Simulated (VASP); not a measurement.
**K3Pt2Cl8 (a cell with a defect): single point with PBE**

Crystal: K3Pt2Cl8 (a cell with a defect).

```xyz
13
Lattice="7.0146 0.0000 0.0000 0.0000 7.0146 0.0000 0.0000 0.0000 8.2931" Properties=species:S:1:pos:R:3 pbc="T T T"
K    -0.3494    3.6220    2.1057
K     3.5235   -0.1011    1.9824
K     3.8187    0.1484    6.2108
Pt    0.1026   -0.4102   -0.2558
Pt   -0.0903   -0.0203    4.1789
Cl    1.1179    4.4760   -0.3928
Cl    1.9828    1.1448   -0.3395
Cl    5.1822    5.3960   -0.0889
Cl    5.7874    1.5967   -0.0002
Cl    1.6023    5.5355    4.1088
Cl    1.4259    1.7532    3.8765
Cl    5.1420    5.4471    4.1899
Cl    5.2543    1.7205    4.1046
```

```json
{"Program": "VASP 6.6.1", "Task": "single point", "Functional": "PBE", "Potentials or basis": "VASP PAW PBE potentials, release 64 (K_sv, Pt, Cl)", "Cutoff": "520 eV", "k mesh": "1 × 1 × 1", "Occupations": "fermi-dirac, width 0.05 eV", "Spin": "no spin polarisation", "Dipole correction": "no", "Charge": "-1", "Further INCAR settings": "ALGO = Normal; EDIFF = 1e-06; NBANDS = 64; NELECT = 104.0"}
```

- Largest force: 2.453 eV/Å
- Band gap on the k mesh: 2.19 eV, direct

Forces on the atoms (eV/Å):
```
K    0.135  0.016  0.151
K   -0.063  0.214  0.158
K    0.227 -0.127 -0.536
Pt  -0.103  0.767  0.279
Pt  -1.216  2.023 -0.668
Cl   0.345  0.882 -0.094
Cl  -0.950 -0.789  0.488
Cl  -0.180 -0.149  0.133
Cl   0.394 -0.673 -0.048
Cl   0.410 -0.657  0.017
Cl   0.080 -0.644  0.078
Cl   0.681 -0.220  0.024
Cl   0.240 -0.645  0.018
```

Levels at points of the mesh, in eV from the valence-band top:
```csv
k point,band 50,band 51,band 52,band 53,band 54,band 55
"(0.00, 0.00, 0.00)",-0.11,-0.03,0.00,2.19,2.52,3.53
```

Wall time 48 s on 1 thread of Intel(R) Xeon(R) Platinum 8488C (Sapphire Rapids) (shared host), peak memory 0.44 GiB.

Caveat: the cell carries a net charge on a neutralising background, which shifts energy and pressure; the cell is charged against a uniform background, so pressure and absolute levels hang on convention; spin-orbit coupling is left out, which moves the levels of the heavy elements.
